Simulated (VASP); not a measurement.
# LiMg (Fm-3m) in VASP: single point with PBEsol

Aim: the single point of LiMg with PBEsol.

Program: VASP 6.6.1. These are calculated values, not measurements. Logs are shortened: lines on timing, memory, paths and dates and some standing lists are left out, and cuts for length are marked.

### 1 The cell of the first run

It takes space group Fm-3m (No. 225, cubic). The conventional cell has a = 5.421 Å, b = 5.421 Å, c = 5.421 Å, α = 90.00°, β = 90.00°, γ = 90.00°. Within 3.6 Å of Li (site symmetry m-3m) lie 6 Mg at 2.71 Å. Within 3.6 Å of Mg (site symmetry m-3m) lie 6 Li at 2.71 Å.

### 2 Single point, PBEsol

Input file INCAR:

```
PREC = Accurate
ENCUT = 520
EDIFF = 1E-7
ISMEAR = 0
SIGMA = 0.15
LREAL = F
LASPH = T
NELM = 60
ALGO = Fast
ISIF = 2
LWAVE = F
LCHARG = F
GGA = PS
NBANDS = 10
```

Input file KPOINTS:

```
regular mesh
0
Gamma
  16 16 16
```

Input file POSCAR:

```
LiMg
1.0
    3.6143280568      0.9035820142      0.9035820142
    0.9035820142      3.6143280568      0.9035820142
    0.9035820142      0.9035820142      3.6143280568
Li Mg
1 1
Direct
    0.0000000000      0.0000000000      0.0000000000
    0.5000000000      0.5000000000      0.5000000000
```

Potentials or basis: VASP PAW PBE potentials, release 64 (Li_sv, Mg).

Run with:

```sh
$ cat potpaw_PBE.64/Li_sv/POTCAR potpaw_PBE.64/Mg/POTCAR > POTCAR
$ mpirun -np 1 vasp_std > vasp.out
```

OUTCAR:

```text
PREC = Accurate
   ENCUT = 520
   EDIFF = 1E-7
   ISMEAR = 0
   LREAL = F
   LASPH = T
   NELM = 60
   ISIF = 2
   GGA = PS

 ion  position               nearest neighbor table
   1  0.000  0.000  0.000-   2 2.71   2 2.71   2 2.71   2 2.71   2 2.71   2 2.71
   2  0.500  0.500  0.500-   1 2.71   1 2.71   1 2.71   1 2.71   1 2.71   1 2.71

  LATTYP: Found a face centered cubic cell.
 ALAT       =     5.4214920852

  Lattice vectors:

 A1 = (   3.6143280568,   0.9035820142,   0.9035820142)
 A2 = (   0.9035820142,   3.6143280568,   0.9035820142)
 A3 = (   0.9035820142,   0.9035820142,   3.6143280568)

Analysis of symmetry for initial positions (statically):
=====================================================================
 Subroutine PRICEL returns:
 Original cell was already a primitive cell.

 Routine SETGRP: Setting up the symmetry group for a
 face centered cubic supercell.

 Subroutine GETGRP returns: Found 48 space group operations
 (whereof 48 operations were pure point group operations)
 out of a pool of 48 trial point group operations.

The static configuration has the point symmetry O_h .

Analysis of symmetry for dynamics (positions and initial velocities):
=====================================================================
 Subroutine PRICEL returns:
 Original cell was already a primitive cell.

 Routine SETGRP: Setting up the symmetry group for a
 face centered cubic supercell.

 Subroutine GETGRP returns: Found 48 space group operations
 (whereof 48 operations were pure point group operations)
 out of a pool of 48 trial point group operations.

The dynamic configuration has the point symmetry O_h .

 Subroutine INISYM returns: Found 48 space group operations
 (whereof 48 operations are pure point group operations),
 and found     1 'primitive' translations

----------------------------------------------------------------------------------------

                                     Primitive cell

  volume of cell :      39.8379

  direct lattice vectors                    reciprocal lattice vectors
     3.614328057  0.903582014  0.903582014     0.307418445 -0.061483689 -0.061483689
     0.903582014  3.614328057  0.903582014    -0.061483689  0.307418445 -0.061483689
     0.903582014  0.903582014  3.614328057    -0.061483689 -0.061483689  0.307418445

  length of vectors
     3.833573818  3.833573818  3.833573818     0.319478620  0.319478620  0.319478620

  position of ions in fractional coordinates (direct lattice)
     0.000000000  0.000000000  0.000000000
     0.500000000  0.500000000  0.500000000

  ion indices of the primitive-cell ions
   primitive index   ion index
                 1           1
                 2           2

----------------------------------------------------------------------------------------

 KPOINTS: regular mesh

Automatic generation of k-mesh.
 Grid dimensions read from file:
 generate k-points for:   16   16   16

 Generating k-lattice:

  Cartesian coordinates                     Fractional coordinates (reciprocal lattice)
     0.019213653 -0.003842731 -0.003842731     0.062500000 -0.000000000  0.000000000
    -0.003842731  0.019213653 -0.003842731    -0.000000000  0.062500000  0.000000000
    -0.003842731 -0.003842731  0.019213653     0.000000000  0.000000000  0.062500000

  Length of vectors
     0.019967414  0.019967414  0.019967414

  Shift w.r.t. Gamma in fractional coordinates (k-lattice)
     0.000000000  0.000000000  0.000000000

 Subroutine IBZKPT returns following result:
 ===========================================

 Found    145 irreducible k-points:

 Following reciprocal coordinates:
            Coordinates               Weight
  0.000000  0.000000  0.000000      1.000000
  0.062500 -0.000000 -0.000000      8.000000
  0.125000 -0.000000 -0.000000      8.000000
  0.187500 -0.000000 -0.000000      8.000000
  0.250000 -0.000000 -0.000000      8.000000
  0.312500 -0.000000 -0.000000      8.000000
[... 16 lines left out ...]
 -0.125000  0.062500  0.000000     24.000000
 -0.062500  0.062500  0.000000     12.000000
 [... further k-points ...]
   k-points           NKPTS =    145   k-points in BZ     NKDIM =    145   number of bands    NBANDS=     10
   number of dos      NEDOS =    301   number of ions     NIONS =      2
   total plane-waves  NPLWV =  27000
   dimension x,y,z NGX =    30 NGY =   30 NGZ =   30
   dimension x,y,z NGXF=    60 NGYF=   60 NGZF=   60
   ions per type =               1   1
   NGX,Y,Z   is equivalent  to a cutoff of  13.01, 13.01, 13.01 a.u.
   NGXF,Y,Z  is equivalent  to a cutoff of  26.02, 26.02, 26.02 a.u.
 SYSTEM =  unknown system
   PREC   = accura    normal or accurate (medium, high low for compatibility)
   ISTART =      0    job   : 0-new  1-cont  2-samecut
   ICHARG =      2    charge: 1-file 2-atom 10-const
   ISPIN  =      1    spin polarized calculation?
   LNONCOLLINEAR =      F non collinear calculations
   LSORBIT =      F    spin-orbit coupling
   LASPH  =      T    aspherical Exc in radial PAW
   ENCUT  =  520.0 eV  38.22 Ry    6.18 a.u.   7.13  7.13  7.13*2*pi/ulx,y,z
   NELM   =     60;   NELMIN=  2; NELMDL= -5     # of ELM steps
   EDIFF  = 0.1E-06   stopping-criterion for ELM
   LREAL  =      F    real-space projection
   EDIFFG = 0.1E-05   stopping-criterion for IOM
   NSW    =      0    number of steps for IOM
   IBRION =     -1    ionic relax: 0-MD 1-quasi-New 2-CG
   NFREE  =      0    steps in history (QN), initial steepest desc. (CG)
   ISIF   =      2    stress and relaxation
   ISYM   =      2    0-nonsym 1-usesym 2-fastsym
   POTIM  = 0.5000    time-step for ionic-motion
   TEBEG  =    0.0;   TEEND  =   0.0 temperature during run
   PSTRESS=    0.0 pullay stress
   NELECT =       5.0000    total number of electrons
   NUPDOWN=      -1.0000    fix difference up-down
   EMIN   =  10.00;   EMAX   =-10.00  energy-range for DOS
   EFERMI =   0.00;   METHOD = LEGACY
   ISMEAR =     0;   SIGMA  =   0.15  broadening in eV -4-tet -1-fermi 0-gaus
   EFERMI_NEDOS =   21; number of points for ismear=-14 and -15
   IALGO  =     68    algorithm
   IMIX   =      4    mixing-type and parameters
     AMIX     =   0.40;   BMIX     =  1.00
     AMIX_MAG =   1.60;   BMIX_MAG =  1.00
  volume/ion in A,a.u.               =      19.92       134.42
  Fermi-wavevector in a.u.,A,eV,Ry     =   0.819658  1.548929  9.140927  0.671839
  Thomas-Fermi vector in A             =   1.930502
   LORBIT       =      0    0 simple, 1 ext, 2 COOP (PROOUT), +10 PAW based schemes
   GGA     = PS    functional components
   LHFCALC =     F    Hartree Fock is set to
   AEXX    =    0.0000 exact exchange contribution
   IVDW    =     0    specifies the selected vdW correction
   LEPSILON=     F    determine dielectric tensor
   LRPA    =     F    only Hartree local field effects (RPA)
 non-spin polarized calculation
 RMM-DIIS sequential band-by-band and
 Gauss-broadening in eV      SIGMA  =   0.15
  energy-cutoff  :      520.00
  volume of cell :       39.84
 maximum number of plane-waves:      1090
 NGX is ok and might be reduce to    30
   NGX = 15   NGY = 15   NGZ = 15

 number of electron       4.9999996 magnetization

 Free energy of the ion-electron system (eV)
  ---------------------------------------------------
  ext. energy  EPLUGINS =         0.00000000
  ---------------------------------------------------
  free energy    TOTEN  =        -3.20770467 eV

  energy without entropy =       -3.20127307  energy(sigma->0) =       -3.20448887

 E-fermi :   2.0860     XC(G=0):  -8.1009

 val. band max:        2.0779743740   @ k =   0.4375   0.1875  -0.0000
 cond. band min:       2.0936810946   @ k =  -0.3125   0.5000   0.1875
 fundamental gap:      0.0157067206
 Fermi energy:         2.0859516121

 k-point     1 :       0.0000    0.0000    0.0000
  band No.  band energies     occupation
      1     -44.0206      2.00000
      2      -3.6917      2.00000
      3       8.2760      0.00000
      4       8.2760      0.00000
      5       8.2760      0.00000
      6      10.0358      0.00000
      7      10.0358      0.00000
      8      10.0358      0.00000
      9      12.2759      0.00000
     10      13.6586      0.00000

 k-point     2 :       0.0625   -0.0000   -0.0000
  band No.  band energies     occupation
      1     -44.0205      2.00000
      2      -3.6393      2.00000
      3       7.6366      0.00000
      4       8.1418      0.00000
      5       8.1418      0.00000
      6      10.2275      0.00000
      7      10.2733      0.00000
      8      10.2733      0.00000
      9      12.7833      0.00000
     10      12.8316      0.00000

 k-point     3 :       0.1250   -0.0000   -0.0000
  band No.  band energies     occupation
      1     -44.0203      2.00000
      2      -3.4827      2.00000
      3       6.4382      0.00000
      4       7.8735      0.00000
      5       7.8735      0.00000
      6      10.4325      0.00000
      7      10.8289      0.00000
      8      10.8289      0.00000
      9      11.8368      0.00000
     10      11.8368      0.00000

 k-point     4 :       0.1875   -0.0000   -0.0000
  band No.  band energies     occupation
      1     -44.0201      2.00000
      2      -3.2226      2.00000
      3       5.1650      0.00000
      4       7.6173      0.00000
      5       7.6173      0.00000
      6      10.5872      0.00000
      7      10.8290      0.00000
      8      10.8290      0.00000
      9      11.7524      0.00000
     10      11.7524      0.00000
[... 222 lines left out ...]
 k-point    22 :      -0.1875    0.0625    0.0000
  band No.  band energies     occupation
      1     -44.0200      2.00000
      2      -3.0666      2.00000
      3       4.7760      0.00000
      4       6.6867      0.00000
      5       8.1684      0.00000
      6       9.9780      0.00000
      7      10.5952      0.00000
      8      11.0614      0.00000
      9      11.3815      0.00000
     10      12.6577      0.00000

 k-point    23 :      -0.1250    0.0625    0.0000
  band No.  band energies     occupation
      1     -44.0202      2.00000
      2      -3.3610      2.00000
      3       6.0308      0.00000
      4       6.9376      0.00000
      5       8.3466      0.00000
      6      10.4604      0.00000
      7      10.5157      0.00000
      8      10.8975      0.00000
      9      11.6911      0.00000
     10      11.9484      0.00000

 k-point    24 :      -0.0625    0.0625    0.0000
  band No.  band energies     occupation
      1     -44.0204      2.00000
      2      -3.5522      2.00000
      3       7.2207      0.00000
      4       7.3006      0.00000
      5       8.3813      0.00000
      6      10.1932      0.00000
      7      10.2424      0.00000
      8      11.1397      0.00000
      9      11.7446      0.00000
     10      12.5077      0.00000

 [... further k-points ...]

------------------------ aborting loop because EDIFF is reached ----------------------------------------

  FORCE on cell =-STRESS in cart. coord.  units (eV):
  Direction    XX          YY          ZZ          XY          YZ          ZX
  --------------------------------------------------------------------------------------
  -------------------------------------------------------------------------------------
  Total        0.5473394      0.5473394      0.5473394     -0.0000000     -0.0000000     -0.0000000
  in kB       22.0125734     22.0125734     22.0125734     -0.0000000     -0.0000000     -0.0000000
  external PRESSURE =      22.0125734 kB  Pullay stress =       0.0000000 kB

 VOLUME and BASIS-vectors are now :
 -----------------------------------------------------------------------------
  energy-cutoff  :      520.00
  volume of cell :       39.84
      direct lattice vectors                 reciprocal lattice vectors
     3.614328057  0.903582014  0.903582014     0.307418445 -0.061483689 -0.061483689
     0.903582014  3.614328057  0.903582014    -0.061483689  0.307418445 -0.061483689
     0.903582014  0.903582014  3.614328057    -0.061483689 -0.061483689  0.307418445

 POSITION                                       TOTAL-FORCE (eV/Angst)
 -----------------------------------------------------------------------------------
      0.00000      0.00000      0.00000        -0.000000     -0.000000     -0.000000
      2.71075      2.71075      2.71075         0.000000      0.000000      0.000000
 -----------------------------------------------------------------------------------
    total drift:                                0.000000     -0.000000     -0.000000

  FREE ENERGIE OF THE ION-ELECTRON SYSTEM (eV)
  ---------------------------------------------------
  free  energy   TOTEN  =        -3.2077046724 eV

  energy  without entropy=       -3.2012730735  energy(sigma->0) =       -3.20448887
```

Run time: 87 s. Hardware: 1 thread of Intel Xeon 8259CL, shared host; peak memory 0.2 GiB.

What came out:

| Item | Value |
| --- | --- |
| Free energy | -3.2077 eV |
| Band gap on the k mesh | zero (an odd number of electrons rules out a gap without spin polarisation) |

Caveat: the cutoff is under 1.25 times the usual one of these potentials, so pressure, stress and relaxed cells hold a basis-set (Pulay) error; the PAW data sets were made with another functional, which shifts forces and pressure a little.
